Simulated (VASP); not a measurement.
# RbSbO3 (Pm-3m) in VASP: notebook, part 2 of 2

VASP 6.6.1. Earlier steps stand in the parts before.

## (3) Relaxation of cell and atoms, r2SCAN, target pressure 5 GPa, at which the enthalpy is minimised

The input, POSCAR:

```
RbSbO3
1.0
    4.0905400000      0.0000000000      0.0000000000
    0.0000000000      4.0905400000      0.0000000000
    0.0000000000      0.0000000000      4.0905400000
Rb Sb O
1 1 3
Direct
    0.0000000000      0.0000000000      0.0000000000
    0.5000000000      0.5000000000      0.5000000000
    0.5000000000      0.5000000000      0.0000000000
    0.5000000000      0.0000000000      0.5000000000
    0.0000000000      0.5000000000      0.5000000000
```

The input, INCAR.step1:

```
SYSTEM = RbSbO3
PREC = Accurate ; ENCUT = 600
ISMEAR = -1 ; SIGMA = 0.1
LREAL = .FALSE. ; LASPH = .TRUE.
NELM = 100 ; GGA = PE
ALGO = Normal ; EDIFF = 1E-4
LWAVE = .TRUE. ; LCHARG = .FALSE.
```

The input, INCAR.step2:

```
SYSTEM = RbSbO3
PREC = Accurate ; ENCUT = 600
EDIFF = 1E-7 ; ISMEAR = -1
SIGMA = 0.1 ; LREAL = .FALSE.
LASPH = .TRUE. ; NELM = 100
ALGO = Normal ; ISIF = 3
LWAVE = .FALSE. ; LCHARG = .FALSE.
METAGGA = R2SCAN ; LMIXTAU = .TRUE.
IBRION = 2 ; NSW = 80
EDIFFG = -0.01 ; PSTRESS = 50.0
ISTART = 1
```

The input, KPOINTS:

```
regular mesh
0
G
  4 4 4
  0 0 0
```

Potentials or basis: VASP PAW PBE potentials, release 64 (Rb_sv, Sb, O).

The run is started by

```
$ cat potpaw_PBE.64/Rb_sv/POTCAR potpaw_PBE.64/Sb/POTCAR potpaw_PBE.64/O/POTCAR > POTCAR
$ cp INCAR.step1 INCAR
$ mpirun -np 1 vasp_std > vasp.out
$ cp INCAR.step2 INCAR
$ mpirun -np 1 vasp_std > vasp.out
```

OUTCAR:

```text
SYSTEM = RbSbO3
   PREC = Accurate
   ENCUT = 600
   EDIFF = 1E-7
   ISMEAR = -1
   LREAL = .FALSE.
   LASPH = .TRUE.
   NELM = 100
   ISIF = 3
   METAGGA = R2SCAN
   IBRION = 2
   NSW = 80
   EDIFFG = -0.01
   PSTRESS = 50.0
   ISTART = 1

 ion  position               nearest neighbor table
   1  0.000  0.000  0.000-   3 2.89   4 2.89   5 2.89   4 2.89   5 2.89   3 2.89   5 2.89   5 2.89
                             3 2.89   4 2.89   4 2.89   3 2.89   2 3.54   2 3.54   2 3.54   2 3.54
   2  0.500  0.500  0.500-   3 2.05   4 2.05   5 2.05   3 2.05   4 2.05   5 2.05   1 3.54   1 3.54
                             1 3.54   1 3.54   1 3.54   1 3.54   1 3.54   1 3.54
   3  0.500  0.500  0.000-   2 2.05   2 2.05   1 2.89   1 2.89   1 2.89   1 2.89
   4  0.500  0.000  0.500-   2 2.05   2 2.05   1 2.89   1 2.89   1 2.89   1 2.89
   5  0.000  0.500  0.500-   2 2.05   2 2.05   1 2.89   1 2.89   1 2.89   1 2.89

  LATTYP: Found a simple cubic cell.
 ALAT       =     4.0905400000

  Lattice vectors:

 A1 = (   4.0905400000,   0.0000000000,   0.0000000000)
 A2 = (   0.0000000000,   4.0905400000,   0.0000000000)
 A3 = (   0.0000000000,   0.0000000000,   4.0905400000)

Analysis of symmetry for initial positions (statically):
=====================================================================
 Subroutine PRICEL returns:
 Original cell was already a primitive cell.
[... 150 lines left out ...]
   NGX = 17   NGY = 17   NGZ = 17

--------------------------------------- Ionic step        1  -------------------------------------------

 number of electron      31.9999988 magnetization

 Free energy of the ion-electron system (eV)
  ---------------------------------------------------
  ext. energy  EPLUGINS =         0.00000000
  ---------------------------------------------------
  free energy    TOTEN  =       -65.59903070 eV

  energy without entropy =      -65.58710342  energy(sigma->0) =      -65.59306706

------------------------ aborting loop because EDIFF is reached ----------------------------------------

  FORCE on cell =-STRESS in cart. coord.  units (eV):
  Direction    XX          YY          ZZ          XY          YZ          ZX
  --------------------------------------------------------------------------------------
  -------------------------------------------------------------------------------------
  Total       -2.8933878     -2.8933878     -2.8933878     -0.0000000     -0.0000000      0.0000000
  in kB      -67.7290996    -67.7290996    -67.7290996     -0.0000000     -0.0000000      0.0000000
  external PRESSURE =    -117.7290996 kB  Pullay stress =      50.0000000 kB
[... 110 lines left out ...]
--------------------------------------- Ionic step        4  -------------------------------------------

 number of electron      32.0000005 magnetization

 Free energy of the ion-electron system (eV)
  ---------------------------------------------------
  ext. energy  EPLUGINS =         0.00000000
  ---------------------------------------------------
  free energy    TOTEN  =       -65.64285039 eV

  energy without entropy =      -65.63138865  energy(sigma->0) =      -65.63711952

 E-fermi :   4.1054     XC(G=0): -11.6310

 val. band max:        3.8823442282   @ k =   0.5000   0.5000   0.5000
 cond. band min:       5.6072563645   @ k =   0.2500   0.0000   0.0000
 fundamental gap:      1.7249121363
 Fermi energy:         4.1053991020

 k-point     1 :       0.0000    0.0000    0.0000
  band No.  band energies     occupation
      1     -20.3692      2.00000
      2     -15.9437      2.00000
      3     -13.2122      2.00000
      4     -13.2122      2.00000
      5      -4.4326      2.00000
      6      -4.4326      2.00000
[... 255 lines left out ...]
  energy  without entropy=      -65.6313886527  energy(sigma->0) =      -65.63711952

  enthalpy is  TOTEN    =       -63.6664712995 eV   P V=        1.9763790889

 reached required accuracy - stopping structural energy minimisation
```

Wall time 4.1 min (1 thread of Intel Xeon Platinum 8488C (Sapphire Rapids), shared host); peak memory 0.24 GiB.

Results:

```yaml
Free_energy: -65.6429 eV
Relaxed_volume: 12.67 Å³/atom
Relaxed_cell: a = 3.986 Å, b = 3.986 Å, c = 3.986 Å, α = 90.00°, β = 90.00°, γ = 90.00°
Space_group_after_relaxing_to_0.05_Å: Pm-3m (No. 221)
Energy_change_on_relaxing_the_enthalpy_is_what_falls: -8.8 meV/atom
Ionic_steps: 4
Pressure_after_relaxing: 5.1 GPa
Band_gap_on_the_k_mesh: zero (band 16 reaches 3.88 eV, above the bottom of band 17 at 3.17 eV)
```

Step by step:
| step | energy change (eV) | largest force (eV/Å) | pressure (GPa) | volume (Å³) |
| --- | --- | --- | --- | --- |
| 1 | 0.0000 | 0.0000 | -6.77 | 68.45 |
| 2 | 0.2949 | 0.0000 | 20.44 | 58.96 |
| 3 | -0.0468 | 0.0000 | 4.77 | 63.43 |
| 4 | -0.0438 | 0.0000 | 5.05 | 63.33 |

Final structure:
```xyz
5
Lattice="3.9860 0.0000 0.0000 0.0000 3.9860 0.0000 0.0000 0.0000 3.9860" Properties=species:S:1:pos:R:3 pbc="T T T"
Rb    0.0000    0.0000    0.0000
Sb    1.9930    1.9930    1.9930
O     1.9930    1.9930    0.0000
O     1.9930    0.0000    1.9930
O     0.0000    1.9930    1.9930
```

Caveat: the k points lie up to 0.39 Å⁻¹ apart in the final cell; the cell is relaxed towards a set pressure, so the enthalpy falls and the energy may rise; the PAW data sets were made with another functional, which shifts forces and pressure a little; spin-orbit coupling is left out, which moves the levels of the heavy elements.

## (4) Relaxation of cell and atoms, r2SCAN, target pressure 10 GPa, at which the enthalpy is minimised

POSCAR is that of step 3.

The input, INCAR.step1:

```
ALGO = Normal
EDIFF = 1E-4
ENCUT = 600
GGA = PE
ISMEAR = -1
LASPH = T
LCHARG = F
LREAL = F
LWAVE = T
NELM = 60
PREC = Accurate
SIGMA = 0.1
```

The input, INCAR.step2:

```
ALGO = Normal
EDIFF = 1E-7
EDIFFG = -0.01
ENCUT = 600
IBRION = 2
ISIF = 3
ISMEAR = -1
ISTART = 1
LASPH = T
LCHARG = F
LMIXTAU = T
LREAL = F
LWAVE = F
METAGGA = R2SCAN
NELM = 60
NSW = 80
PREC = Accurate
PSTRESS = 100.0
SIGMA = 0.1
```

The input, KPOINTS:

```
k-points
0
Gamma
  4 4 4
```

The run is started by

```
$ cat potpaw_PBE.64/Rb_sv/POTCAR potpaw_PBE.64/Sb/POTCAR potpaw_PBE.64/O/POTCAR > POTCAR
$ cp INCAR.step1 INCAR
$ mpirun -np 1 vasp_std > vasp.out
$ cp INCAR.step2 INCAR
$ mpirun -np 1 vasp_std > vasp.out
```

Run time: 5.4 min. Hardware: 1 thread of Intel Xeon Platinum 8488C (Sapphire Rapids), shared host; peak memory 0.24 GiB.

The run converged. Its results:

```
Free energy                                            : -65.5703 eV
Relaxed volume                                         : 12.35 Å³/atom
Relaxed cell                                           : a = 3.953 Å, b = 3.953 Å, c = 3.953 Å, α = 90.00°, β = 90.00°, γ = 90.00°
Space group after relaxing (to 0.05 Å)                 : Pm-3m (No. 221)
Energy change on relaxing (the enthalpy is what falls) : +5.7 meV/atom
Ionic steps                                            : 6
Pressure after relaxing                                : 10.0 GPa
Band gap on the k mesh                                 : zero (band 16 reaches 4.12 eV, above the bottom of band 17 at 3.72 eV)
```

The path:
```
step  energy change (eV)  largest force (eV/Å)  pressure (GPa)  volume (Å³)
   1              0.0000                0.0000           -6.77        68.45
   2              0.9819                0.0000           39.86        55.21
   3              0.0238                0.0000            9.74        61.85
   4              0.0317                0.0000           10.18        61.73
   5              0.0249                0.0000            9.80        61.83
   6              0.0287                0.0000           10.01        61.77
```

Final structure:
```
Rb Sb O
1.0
     3.95306    0.00000    0.00000
     0.00000    3.95306    0.00000
     0.00000    0.00000    3.95306
Rb Sb O
1 1 3
Direct
  0.00000 0.00000 0.00000
  0.50000 0.50000 0.50000
  0.50000 0.50000 0.00000
  0.50000 0.00000 0.50000
  0.00000 0.50000 0.50000
```

Levels at points of the mesh, in eV from the Fermi level:
```csv
k point,band 14,band 15,band 16,band 17,band 18,band 19
"(0.00, 0.00, 0.00)",-0.93,-0.93,-0.93,-0.63,8.38,8.38
"(0.50, 0.00, 0.00)",-1.57,-1.41,-1.41,4.29,9.67,10.24
"(0.50, 0.50, 0.00)",-1.55,-1.55,-0.27,6.98,8.44,8.44
"(0.50, 0.50, 0.50)",-0.22,-0.22,-0.22,6.32,6.32,6.32
```

Caveat: the k points lie up to 0.40 Å⁻¹ apart in the final cell; the cell is relaxed towards a set pressure, so the enthalpy falls and the energy may rise; the PAW data sets were made with another functional, which shifts forces and pressure a little; spin-orbit coupling is left out, which moves the levels of the heavy elements.

## (5) The runs side by side

```csv
cell,gap on the mesh (eV),pressure (GPa)
relaxed to 2 GPa,none,1.9
relaxed to 5 GPa,none,5.1
relaxed to 10 GPa,none,10.0
```

Alike in all rows: task relaxation of cell and atoms; level r2SCAN; potentials or basis VASP PAW PBE potentials, release 64 (Rb_sv, Sb, O); no spin polarisation; k mesh 4 × 4 × 4; cutoff (eV) 600; smearing fermi-dirac 0.1 eV.

Caveats: all runs use coarse meshes; the cell is relaxed towards a set pressure, so the enthalpy falls and the energy may rise; the PAW data sets were made with another functional, which shifts forces and pressure a little; spin-orbit coupling is left out, which moves the levels of the heavy elements.

Absolute energies hang on the potentials; compare differences alone.
